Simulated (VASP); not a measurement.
# VRu (Pm-3m) in VASP: further runs, part 2 of 2

VASP 6.6.1. The steps go on from the part before.

## 3. Single point, PBEsol, collinear spin, ferromagnetic start

This run uses another cell than the first one, of 14.85 Å³/atom.

INCAR

```
  PREC = Accurate
  ENCUT = 520
  EDIFF = 1E-6
  ISMEAR = 0
  SIGMA = 0.1
  LREAL = False
  LASPH = True
  NELM = 150
  ALGO = Fast
  ISIF = 2
  LWAVE = False
  LCHARG = True
  ISPIN = 2
  MAGMOM = 2 0
  LORBIT = 11
  LMAXMIX = 4
  GGA = PS
  LELF = True
  LVHAR = True
  NBANDS = 24
```

KPOINTS

```
regular mesh
0
Gamma
  14 14 14
```

POSCAR

```
VRu
1.0
    3.0968403464      0.0000000000      0.0000000000
    0.0000000000      3.0968403464      0.0000000000
    0.0000000000      0.0000000000      3.0968403464
V Ru
1 1
Direct
    0.5000000000      0.5000000000      0.5000000000
    0.0000000000      0.0000000000      0.0000000000
```

Potentials or basis: VASP PAW PBE potentials, release 64 (V_sv, Ru_pv).

The run is started by

```console
> cat potpaw_PBE.64/V_sv/POTCAR potpaw_PBE.64/Ru_pv/POTCAR > POTCAR
> mpirun -np 1 vasp_std > vasp.out
```

OUTCAR:

```text
PREC = Accurate
   ENCUT = 520
   EDIFF = 1E-6
   ISMEAR = 0
   LREAL = False
   LASPH = True
   NELM = 150
   ISIF = 2
   ISPIN = 2
   LORBIT = 11
   GGA = PS

 ion  position               nearest neighbor table
   1  0.500  0.500  0.500-   2 2.68   2 2.68   2 2.68   2 2.68   2 2.68   2 2.68   2 2.68   2 2.68

   2  0.000  0.000  0.000-   1 2.68   1 2.68   1 2.68   1 2.68   1 2.68   1 2.68   1 2.68   1 2.68

  LATTYP: Found a simple cubic cell.
 ALAT       =     3.0968403464

  Lattice vectors:

 A1 = (   3.0968403464,   0.0000000000,   0.0000000000)
 A2 = (   0.0000000000,   3.0968403464,   0.0000000000)
 A3 = (   0.0000000000,   0.0000000000,   3.0968403464)

Analysis of symmetry for initial positions (statically):
=====================================================================
 Subroutine PRICEL returns:
 Original cell was already a primitive cell.

 Routine SETGRP: Setting up the symmetry group for a
 simple cubic supercell.

 Subroutine GETGRP returns: Found 48 space group operations
 (whereof 48 operations were pure point group operations)
 out of a pool of 48 trial point group operations.

The static configuration has the point symmetry O_h .

Analysis of symmetry for dynamics (positions and initial velocities):
=====================================================================
 Subroutine PRICEL returns:
 Original cell was already a primitive cell.

 Routine SETGRP: Setting up the symmetry group for a
 simple cubic supercell.

 Subroutine GETGRP returns: Found 48 space group operations
 (whereof 48 operations were pure point group operations)
 out of a pool of 48 trial point group operations.

The dynamic configuration has the point symmetry O_h .

Analysis of structural, dynamic, and magnetic symmetry:
=====================================================================
 Subroutine PRICEL returns:
 Original cell was already a primitive cell.

 Routine SETGRP: Setting up the symmetry group for a
 simple cubic supercell.

 Subroutine GETGRP returns: Found 48 space group operations
 (whereof 48 operations were pure point group operations)
 out of a pool of 48 trial point group operations.

The overall configuration has the point symmetry O_h .

 Subroutine INISYM returns: Found 48 space group operations
 (whereof 48 operations are pure point group operations),
 and found     1 'primitive' translations

----------------------------------------------------------------------------------------

                                     Primitive cell

  volume of cell :      29.7000

  direct lattice vectors                    reciprocal lattice vectors
     3.096840346  0.000000000  0.000000000     0.322909769  0.000000000  0.000000000
     0.000000000  3.096840346  0.000000000     0.000000000  0.322909769  0.000000000
     0.000000000  0.000000000  3.096840346     0.000000000  0.000000000  0.322909769

  length of vectors
     3.096840346  3.096840346  3.096840346     0.322909769  0.322909769  0.322909769

  position of ions in fractional coordinates (direct lattice)
     0.500000000  0.500000000  0.500000000
     0.000000000  0.000000000  0.000000000

  ion indices of the primitive-cell ions
   primitive index   ion index
                 1           1
                 2           2

----------------------------------------------------------------------------------------

 KPOINTS: regular mesh

[... 65 lines left out ...]
   ENCUT  =  520.0 eV  38.22 Ry    6.18 a.u.   5.76  5.76  5.76*2*pi/ulx,y,z
   NELM   =    150;   NELMIN=  2; NELMDL= -5     # of ELM steps
   EDIFF  = 0.1E-05   stopping-criterion for ELM
   LREAL  =      F    real-space projection
   EDIFFG = 0.1E-04   stopping-criterion for IOM
   NSW    =      0    number of steps for IOM
   IBRION =     -1    ionic relax: 0-MD 1-quasi-New 2-CG
   NFREE  =      0    steps in history (QN), initial steepest desc. (CG)
   ISIF   =      2    stress and relaxation
   ISYM   =      2    0-nonsym 1-usesym 2-fastsym
   POTIM  = 0.5000    time-step for ionic-motion
   TEBEG  =    0.0;   TEEND  =   0.0 temperature during run
   PSTRESS=    0.0 pullay stress
   NELECT =      27.0000    total number of electrons
   NUPDOWN=      -1.0000    fix difference up-down
   EMIN   =  10.00;   EMAX   =-10.00  energy-range for DOS
   EFERMI =   0.00;   METHOD = LEGACY
   ISMEAR =     0;   SIGMA  =   0.10  broadening in eV -4-tet -1-fermi 0-gaus
   EFERMI_NEDOS =   21; number of points for ismear=-14 and -15
   IALGO  =     68    algorithm
   IMIX   =      4    mixing-type and parameters
     AMIX     =   0.40;   BMIX     =  1.00
     AMIX_MAG =   1.60;   BMIX_MAG =  1.00
  volume/ion in A,a.u.               =      14.85       100.21
  Fermi-wavevector in a.u.,A,eV,Ry     =   1.585905  2.996927 34.219956  2.515096
  Thomas-Fermi vector in A             =   2.685298
   LORBIT       =     11    0 simple, 1 ext, 2 COOP (PROOUT), +10 PAW based schemes
   GGA     = PS    functional components
   LHFCALC =     F    Hartree Fock is set to
   AEXX    =    0.0000 exact exchange contribution
   IVDW    =     0    specifies the selected vdW correction
   LEPSILON=     F    determine dielectric tensor
   LRPA    =     F    only Hartree local field effects (RPA)
 spin polarized calculation
 RMM-DIIS sequential band-by-band and
 Gauss-broadening in eV      SIGMA  =   0.10
  energy-cutoff  :      520.00
  volume of cell :       29.70
 maximum number of plane-waves:       840
 NGX is ok and might be reduce to    24
   NGX = 11   NGY = 11   NGZ = 11

 number of electron      27.0000004 magnetization       0.7348625

 Free energy of the ion-electron system (eV)
  ---------------------------------------------------
  ext. energy  EPLUGINS =         0.00000000
  ---------------------------------------------------
  free energy    TOTEN  =       -19.94554657 eV

  energy without entropy =      -19.93224333  energy(sigma->0) =      -19.93889495

 E-fermi :  10.3375     XC(G=0): -13.1348

 val. band max:       10.3298901525   @ k =   0.4286   0.2143   0.2143
 cond. band min:      10.3377134100   @ k =   0.3571   0.2857   0.1429
 fundamental gap:      0.0078232575
 Fermi energy:        10.3375060192

 spin component 1

 k-point     1 :       0.0000    0.0000    0.0000
  band No.  band energies     occupation
      1     -54.6368      1.00000
      2     -32.5594      1.00000
      3     -32.5594      1.00000
      4     -32.5594      1.00000
      5     -28.4832      1.00000
      6     -28.4832      1.00000
[... 637 lines left out ...]
     23      24.2747      0.00000
     24      25.7123      0.00000

 [... further k-points ...]

 spin component 2

 k-point     1 :       0.0000    0.0000    0.0000
  band No.  band energies     occupation
      1     -53.8801      1.00000
      2     -32.6272      1.00000
      3     -32.6272      1.00000
      4     -32.6272      1.00000
      5     -27.7365      1.00000
      6     -27.7365      1.00000
[... 637 lines left out ...]
     23      24.4938      0.00000
     24      25.8506      0.00000

 [... further k-points ...]

------------------------ aborting loop because EDIFF is reached ----------------------------------------

  FORCE on cell =-STRESS in cart. coord.  units (eV):
  Direction    XX          YY          ZZ          XY          YZ          ZX
  --------------------------------------------------------------------------------------
  -------------------------------------------------------------------------------------
  Total       -4.5922264     -4.5922264     -4.5922264     -0.0000000      0.0000000     -0.0000000
  in kB     -247.7293253   -247.7293253   -247.7293253     -0.0000000      0.0000000     -0.0000000
  external PRESSURE =    -247.7293253 kB  Pullay stress =       0.0000000 kB

 VOLUME and BASIS-vectors are now :
 -----------------------------------------------------------------------------
  energy-cutoff  :      520.00
  volume of cell :       29.70
      direct lattice vectors                 reciprocal lattice vectors
     3.096840346  0.000000000  0.000000000     0.322909769  0.000000000  0.000000000
     0.000000000  3.096840346  0.000000000     0.000000000  0.322909769  0.000000000
     0.000000000  0.000000000  3.096840346     0.000000000  0.000000000  0.322909769

 POSITION                                       TOTAL-FORCE (eV/Angst)
 -----------------------------------------------------------------------------------
      1.54842      1.54842      1.54842         0.000000      0.000000      0.000000
      0.00000      0.00000      0.00000         0.000000      0.000000      0.000000
 -----------------------------------------------------------------------------------
    total drift:                                0.000000      0.000000     -0.000000

  FREE ENERGIE OF THE ION-ELECTRON SYSTEM (eV)
  ---------------------------------------------------
  free  energy   TOTEN  =       -19.9455465750 eV

  energy  without entropy=      -19.9322433295  energy(sigma->0) =      -19.93889495

 total charge

# of ion       s       p       d       tot
------------------------------------------
    1        2.303   6.217   2.901  11.421
    2        0.375   6.248   5.924  12.547
--------------------------------------------------
tot          2.678  12.466   8.825  23.969

 magnetization (x)

# of ion       s       p       d       tot
------------------------------------------
    1        0.009   0.007   0.744   0.761
    2       -0.002   0.007  -0.103  -0.098
--------------------------------------------------
tot          0.007   0.014   0.641   0.662
```

It took 83 s on 1 thread of AMD EPYC 9R45 (Zen 5), shared host; peak memory 0.22 GiB.

What came out:

```
Free energy                                           : -19.9455 eV
Pressure                                              : -24.8 GPa
Net moment                                            : 0.73 μB per cell
Site moments                                          : V +0.76; Ru -0.10 μB
Valence electrons inside the program's atomic spheres : V 11.42; Ru 12.55
```

Caveat: the cell stands under tension; the PAW data sets were made with another functional, which shifts forces and pressure a little.
